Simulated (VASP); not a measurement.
# CdAu (Pm-3m) in VASP: notebook, part 3 of 3

VASP 6.6.1.

## (4) Relaxation of cell and atoms, PBE

INCAR

```
SYSTEM = CdAu
PREC = Accurate
ENCUT = 600
EDIFF = 1E-6
ISMEAR = 1
SIGMA = 0.1
LREAL = .FALSE.
LASPH = .TRUE.
NELM = 100
ALGO = Fast
ISIF = 3
LWAVE = .FALSE.
LCHARG = .FALSE.
GGA = PE
IBRION = 2
NSW = 100
EDIFFG = -0.005
```

KPOINTS

```
Automatic mesh
0
G
  12 12 12
  0 0 0
```

POSCAR

```
CdAu
1.0
    3.3200000000      0.0000000000      0.0000000000
    0.0000000000      3.3200000000      0.0000000000
    0.0000000000      0.0000000000      3.3200000000
Cd Au
1 1
Direct
    0.5000000000      0.5000000000      0.5000000000
    0.0000000000      0.0000000000      0.0000000000
```

Potentials or basis: VASP PAW PBE potentials, release 64 (Cd, Au).

The run is started by

```
> cat potpaw_PBE.64/Cd/POTCAR potpaw_PBE.64/Au/POTCAR > POTCAR
> mpirun -np 1 vasp_std > vasp.out
```

OUTCAR:

```text
SYSTEM = CdAu
   PREC = Accurate
   ENCUT = 600
   EDIFF = 1E-6
   ISMEAR = 1
   LREAL = .FALSE.
   LASPH = .TRUE.
   NELM = 100
   ISIF = 3
   GGA = PE
   IBRION = 2
   NSW = 100
   EDIFFG = -0.005

 ion  position               nearest neighbor table
   1  0.500  0.500  0.500-   2 2.88   2 2.88   2 2.88   2 2.88   2 2.88   2 2.88   2 2.88   2 2.88

   2  0.000  0.000  0.000-   1 2.88   1 2.88   1 2.88   1 2.88   1 2.88   1 2.88   1 2.88   1 2.88

  LATTYP: Found a simple cubic cell.
 ALAT       =     3.3200000000

  Lattice vectors:

 A1 = (   3.3200000000,   0.0000000000,   0.0000000000)
 A2 = (   0.0000000000,   3.3200000000,   0.0000000000)
 A3 = (   0.0000000000,   0.0000000000,   3.3200000000)

Analysis of symmetry for initial positions (statically):
=====================================================================
 Subroutine PRICEL returns:
 Original cell was already a primitive cell.

 Routine SETGRP: Setting up the symmetry group for a
 simple cubic supercell.

 Subroutine GETGRP returns: Found 48 space group operations
 (whereof 48 operations were pure point group operations)
 out of a pool of 48 trial point group operations.

The static configuration has the point symmetry O_h .

Analysis of symmetry for dynamics (positions and initial velocities):
=====================================================================
 Subroutine PRICEL returns:
 Original cell was already a primitive cell.

 Routine SETGRP: Setting up the symmetry group for a
 simple cubic supercell.

 Subroutine GETGRP returns: Found 48 space group operations
 (whereof 48 operations were pure point group operations)
 out of a pool of 48 trial point group operations.

The dynamic configuration has the point symmetry O_h .

 Subroutine INISYM returns: Found 48 space group operations
 (whereof 48 operations are pure point group operations),
 and found     1 'primitive' translations

----------------------------------------------------------------------------------------

                                     Primitive cell

  volume of cell :      36.5944

  direct lattice vectors                    reciprocal lattice vectors
     3.320000000  0.000000000  0.000000000     0.301204819  0.000000000  0.000000000
     0.000000000  3.320000000  0.000000000     0.000000000  0.301204819  0.000000000
     0.000000000  0.000000000  3.320000000     0.000000000  0.000000000  0.301204819

  length of vectors
     3.320000000  3.320000000  3.320000000     0.301204819  0.301204819  0.301204819

  position of ions in fractional coordinates (direct lattice)
     0.500000000  0.500000000  0.500000000
     0.000000000  0.000000000  0.000000000

  ion indices of the primitive-cell ions
   primitive index   ion index
                 1           1
                 2           2

----------------------------------------------------------------------------------------

 KPOINTS: Automatic mesh

Automatic generation of k-mesh.
 Grid dimensions read from file:
 generate k-points for:   12   12   12

 Generating k-lattice:

  Cartesian coordinates                     Fractional coordinates (reciprocal lattice)
     0.025100402  0.000000000  0.000000000     0.083333333  0.000000000  0.000000000
     0.000000000  0.025100402  0.000000000     0.000000000  0.083333333  0.000000000
     0.000000000  0.000000000  0.025100402     0.000000000  0.000000000  0.083333333

  Length of vectors
     0.025100402  0.025100402  0.025100402

  Shift w.r.t. Gamma in fractional coordinates (k-lattice)
     0.000000000  0.000000000  0.000000000

 Subroutine IBZKPT returns following result:
 ===========================================

 Found     84 irreducible k-points:

 Following reciprocal coordinates:
            Coordinates               Weight
  0.000000  0.000000  0.000000      1.000000
  0.083333  0.000000  0.000000      6.000000
  0.166667  0.000000  0.000000      6.000000
  0.250000  0.000000  0.000000      6.000000
  0.333333  0.000000  0.000000      6.000000
  0.416667  0.000000  0.000000      6.000000
[... 16 lines left out ...]
  0.333333  0.333333  0.000000     12.000000
  0.416667  0.333333  0.000000     24.000000
 [... further k-points ...]
   k-points           NKPTS =     84   k-points in BZ     NKDIM =     84   number of bands    NBANDS=     15
   number of dos      NEDOS =    301   number of ions     NIONS =      2
   total plane-waves  NPLWV =  21952
   dimension x,y,z NGX =    28 NGY =   28 NGZ =   28
   dimension x,y,z NGXF=    56 NGYF=   56 NGZF=   56
   ions per type =               1   1
   NGX,Y,Z   is equivalent  to a cutoff of  14.02, 14.02, 14.02 a.u.
   NGXF,Y,Z  is equivalent  to a cutoff of  28.04, 28.04, 28.04 a.u.
 SYSTEM =  CdAu
   PREC   = accura    normal or accurate (medium, high low for compatibility)
   ISTART =      0    job   : 0-new  1-cont  2-samecut
   ICHARG =      2    charge: 1-file 2-atom 10-const
   ISPIN  =      1    spin polarized calculation?
   LNONCOLLINEAR =      F non collinear calculations
   LSORBIT =      F    spin-orbit coupling
   LASPH  =      T    aspherical Exc in radial PAW
   ENCUT  =  600.0 eV  44.10 Ry    6.64 a.u.   6.63  6.63  6.63*2*pi/ulx,y,z
   NELM   =    100;   NELMIN=  2; NELMDL= -5     # of ELM steps
   EDIFF  = 0.1E-05   stopping-criterion for ELM
   LREAL  =      F    real-space projection
   EDIFFG = -.5E-02   stopping-criterion for IOM
   NSW    =    100    number of steps for IOM
   IBRION =      2    ionic relax: 0-MD 1-quasi-New 2-CG
   NFREE  =      1    steps in history (QN), initial steepest desc. (CG)
   ISIF   =      3    stress and relaxation
   ISYM   =      2    0-nonsym 1-usesym 2-fastsym
   POTIM  = 0.5000    time-step for ionic-motion
   TEBEG  =    0.0;   TEEND  =   0.0 temperature during run
   PSTRESS=    0.0 pullay stress
   NELECT =      23.0000    total number of electrons
   NUPDOWN=      -1.0000    fix difference up-down
   EMIN   =  10.00;   EMAX   =-10.00  energy-range for DOS
   EFERMI =   0.00;   METHOD = LEGACY
   ISMEAR =     1;   SIGMA  =   0.10  broadening in eV -4-tet -1-fermi 0-gaus
   EFERMI_NEDOS =   21; number of points for ismear=-14 and -15
   IALGO  =     68    algorithm
   IMIX   =      4    mixing-type and parameters
     AMIX     =   0.40;   BMIX     =  1.00
     AMIX_MAG =   1.60;   BMIX_MAG =  1.00
  volume/ion in A,a.u.               =      18.30       123.48
  Fermi-wavevector in a.u.,A,eV,Ry     =   1.402316  2.649994 26.755740  1.966491
  Thomas-Fermi vector in A             =   2.525090
   LORBIT       =      0    0 simple, 1 ext, 2 COOP (PROOUT), +10 PAW based schemes
   GGA     = PE    functional components
   LHFCALC =     F    Hartree Fock is set to
   AEXX    =    0.0000 exact exchange contribution
   IVDW    =     0    specifies the selected vdW correction
   LEPSILON=     F    determine dielectric tensor
   LRPA    =     F    only Hartree local field effects (RPA)
 conjugate gradient relaxation of ions
 non-spin polarized calculation
 RMM-DIIS sequential band-by-band and
 Methfessel and Paxton  Order N= 1 SIGMA  =   0.10
  energy-cutoff  :      600.00
  volume of cell :       36.59
 maximum number of plane-waves:      1240
 NGX is ok and might be reduce to    28
   NGX = 13   NGY = 13   NGZ = 13

--------------------------------------- Ionic step        1  -------------------------------------------

 number of electron      23.0000005 magnetization

 Free energy of the ion-electron system (eV)
  ---------------------------------------------------
  ext. energy  EPLUGINS =         0.00000000
  ---------------------------------------------------
  free energy    TOTEN  =        -4.25698347 eV

  energy without entropy =       -4.25675444  energy(sigma->0) =       -4.25690713

 E-fermi :   6.4740     XC(G=0): -12.1190

 val. band max:        6.4516970623   @ k =   0.3333   0.2500   0.0000
 cond. band min:       6.4768706465   @ k =   0.3333   0.1667   0.1667
 fundamental gap:      0.0251735842
 Fermi energy:         6.4739949328

 k-point     1 :       0.0000    0.0000    0.0000
  band No.  band energies     occupation
      1      -3.3619      2.00000
      2      -3.1368      2.00000
      3      -3.1368      2.00000
      4      -2.3810      2.00000
      5      -2.3810      2.00000
      6      -2.3810      2.00000
      7       1.3864      2.00000
      8       1.3864      2.00000
      9       2.7137      2.00000
     10       2.7137      2.00000
     11       2.7137      2.00000
     12      11.2454      0.00000
     13      11.2454      0.00000
     14      11.2454      0.00000
     15      14.6772      0.00000
[... 483 lines left out ...]
  energy  without entropy=       -4.2806353208  energy(sigma->0) =       -4.28052278

--------------------------------------- Ionic step        3  -------------------------------------------

 number of electron      22.9999993 magnetization

 Free energy of the ion-electron system (eV)
  ---------------------------------------------------
  ext. energy  EPLUGINS =         0.00000000
  ---------------------------------------------------
  free energy    TOTEN  =        -4.30701206 eV

  energy without entropy =       -4.30689709  energy(sigma->0) =       -4.30697374

 E-fermi :   5.7346     XC(G=0): -11.7489

 val. band max:        5.6982056852   @ k =   0.3333   0.2500   0.0000
 cond. band min:       5.7619041084   @ k =   0.4167   0.4167   0.1667
 fundamental gap:      0.0636984232
 Fermi energy:         5.7345538849

 k-point     1 :       0.0000    0.0000    0.0000
  band No.  band energies     occupation
      1      -3.6021      2.00000
      2      -3.6021      2.00000
      3      -3.5332      2.00000
      4      -2.9711      2.00000
      5      -2.9711      2.00000
      6      -2.9711      2.00000
      7       0.9007      2.00000
      8       0.9007      2.00000
      9       2.0981      2.00000
     10       2.0981      2.00000
     11       2.0981      2.00000
     12      10.4163      0.00000
     13      10.4163      0.00000
     14      10.4163      0.00000
     15      13.1899      0.00000
[... 443 lines left out ...]
  FREE ENERGIE OF THE ION-ELECTRON SYSTEM (eV)
  ---------------------------------------------------
  free  energy   TOTEN  =        -4.3070120629 eV

  energy  without entropy=       -4.3068970949  energy(sigma->0) =       -4.30697374

 reached required accuracy - stopping structural energy minimisation
```

CONTCAR:

```text
CdAu
   1.00000000000000
     3.3923944376326425   -0.0000000000000000   -0.0000000000000000
     0.0000000000000000    3.3923944376326425    0.0000000000000000
     0.0000000000000000    0.0000000000000000    3.3923944376326425
  Cd              Au
     1     1
Direct
     0.5000000000000000    0.5000000000000000    0.5000000000000000
     0.0000000000000000    0.0000000000000000    0.0000000000000000

  0.00000000E+00  0.00000000E+00  0.00000000E+00
  0.00000000E+00  0.00000000E+00  0.00000000E+00
```

It took 84 s on 1 thread of AMD EPYC 7R13 (Zen 3), shared host; peak memory 0.18 GiB.

Results:

| Property | Result |
| --- | --- |
| Free energy | -4.3070 eV |
| Relaxed volume | 19.52 Å³/atom |
| Relaxed cell | a = 3.392 Å, b = 3.392 Å, c = 3.392 Å, α = 90.00°, β = 90.00°, γ = 90.00° |
| Space group after relaxing (to 0.05 Å) | Pm-3m (No. 221) |
| Energy gained by relaxing | 25.0 meV/atom |
| Ionic steps | 3 |
| Pressure after relaxing | 0.0 GPa |
| Band gap on the k mesh | none (metal or under the smearing width) |

Step by step:
```csv
step,energy change (eV),largest force (eV/Å),pressure (GPa),volume (Å³)
1,0.0000,0.0000,7.10,36.59
2,-0.0235,0.0000,-3.98,41.06
3,-0.0500,0.0000,-0.01,39.04
```

Final structure:
```
CELL_PARAMETERS angstrom
3.39239 0.00000 0.00000
0.00000 3.39239 0.00000
0.00000 0.00000 3.39239
ATOMIC_POSITIONS crystal
Cd 0.50000 0.50000 0.50000
Au 0.00000 0.00000 0.00000
```

Spin-orbit coupling is left out, which matters for the levels of Au. Zero-point motion and thermal expansion aren't in these numbers.

## (5) Single point, PBE

This run uses another cell than the first one, of 19.45 Å³/atom, 1.063 times its volume.

INCAR

```
  PREC = Accurate
  ENCUT = 520
  EDIFF = 1E-6
  ISMEAR = 0
  SIGMA = 0.1
  LREAL = F
  LASPH = T
  NELM = 100
  ALGO = Normal
  ISIF = 2
  LWAVE = F
  LCHARG = F
  GGA = PE
  NBANDS = 18
```

KPOINTS

```
Automatic mesh
0
Gamma
  12 12 12
```

POSCAR

```
CdAu
1.0
    3.3885743361      0.0000000000      0.0000000000
    0.0000000000      3.3885743361      0.0000000000
    0.0000000000      0.0000000000      3.3885743361
Cd Au
1 1
Direct
    0.5000000000      0.5000000000      0.5000000000
    0.0000000000      0.0000000000      0.0000000000
```

The run is started by

```
> cat potpaw_PBE.64/Cd/POTCAR potpaw_PBE.64/Au/POTCAR > POTCAR
> mpirun -np 1 vasp_std > vasp.out
```

It took 25 s on 1 thread of AMD EPYC 9R45 (Zen 5), shared host; peak memory 0.17 GiB.

The run converged. Its results:

- Free energy: -4.3101 eV
- Pressure: 0.3 GPa
- Band gap on the k mesh: none (metal or under the smearing width)

Levels at points of the mesh, in eV from the Fermi level:
| k point | band 7 | band 8 | band 9 | band 10 | band 11 | band 12 | band 13 | band 14 | band 15 | band 16 |
| --- | --- | --- | --- | --- | --- | --- | --- | --- | --- | --- |
| (0.00, 0.00, 0.00) | -4.84 | -4.84 | -3.63 | -3.63 | -3.63 | 4.70 | 4.70 | 4.70 | 7.50 | 11.38 |
| (0.50, 0.00, 0.00) | -5.07 | -4.72 | -4.48 | -4.48 | -3.81 | -2.66 | 10.13 | 10.13 | 10.41 | 10.58 |
| (0.50, 0.50, 0.00) | -4.54 | -3.82 | -3.82 | -3.25 | -1.50 | -1.50 | 0.20 | 2.07 | 10.60 | 11.29 |
| (0.50, 0.50, 0.50) | -5.51 | -5.51 | -3.22 | -3.22 | 1.72 | 1.99 | 3.78 | 3.78 | 3.78 | 5.08 |

The run has no spin-orbit coupling, so splittings on Au are missing.

## (6) Single point, PBE

This run uses another cell than the first one, of 19.45 Å³/atom, 1.063 times its volume.

INCAR

```
PREC = Accurate ; ENCUT = 520
EDIFF = 1E-6 ; ISMEAR = 0
SIGMA = 0.1 ; LREAL = False
LASPH = True ; NELM = 100
ALGO = Normal ; ISIF = 2
LWAVE = False ; LCHARG = True
GGA = PE ; LELF = True
LVHAR = True ; NBANDS = 18
```

KPOINTS

```
regular mesh
0
Gamma
  12 12 12
```

POSCAR is that of step 5.

Potentials or basis: VASP PAW PBE potentials, release 64 (Cd, Au).

The run is started by

```
> cat potpaw_PBE.64/Cd/POTCAR potpaw_PBE.64/Au/POTCAR > POTCAR
> mpirun -np 1 vasp_std > vasp.out
```

Wall time 26 s (1 thread of AMD EPYC 9R45 (Zen 5), shared host); peak memory 0.17 GiB.

Results (log left out):

```yaml
Free_energy: -4.3101 eV
Pressure: 0.3 GPa
Band_gap_on_the_k_mesh: none (metal or under the smearing width)
```

Levels at points of the mesh, in eV from the Fermi level:
```csv
k point,band 9,band 10,band 11,band 12,band 13,band 14
"(0.00, 0.00, 0.00)",-3.63,-3.63,-3.63,4.70,4.70,4.70
"(0.50, 0.00, 0.00)",-4.48,-4.48,-3.81,-2.66,10.13,10.13
"(0.50, 0.50, 0.00)",-3.82,-3.25,-1.50,-1.50,0.20,2.07
"(0.50, 0.50, 0.50)",-3.22,-3.22,1.72,1.99,3.78,3.78
```

Spin-orbit coupling is left out, which matters for the levels of Au.

## (7) Overview

```tsv
task	cell	k mesh	cutoff (eV)	smearing	gap on the mesh (eV)	pressure (GPa)
single point	Pm-3m, 18.3 Å³/atom	6 × 6 × 6	520	gaussian 0.1 eV	none	7.4
single point	Pm-3m, 19.46 Å³/atom	12 × 12 × 12	520	methfessel-paxton 0.1 eV	none	0.3
relaxation of cell and atoms	relaxed	12 × 12 × 12	600	methfessel-paxton 0.1 eV	none	0.0
single point	Pm-3m, 19.45 Å³/atom	12 × 12 × 12	520	gaussian 0.1 eV	none	0.3
```

Alike in all rows: level PBE; potentials or basis VASP PAW PBE potentials, release 64 (Cd, Au); no spin polarisation.

Every run on the cell as given and a fine mesh finds a metal.

Absolute energies hang on the potentials; compare differences alone.
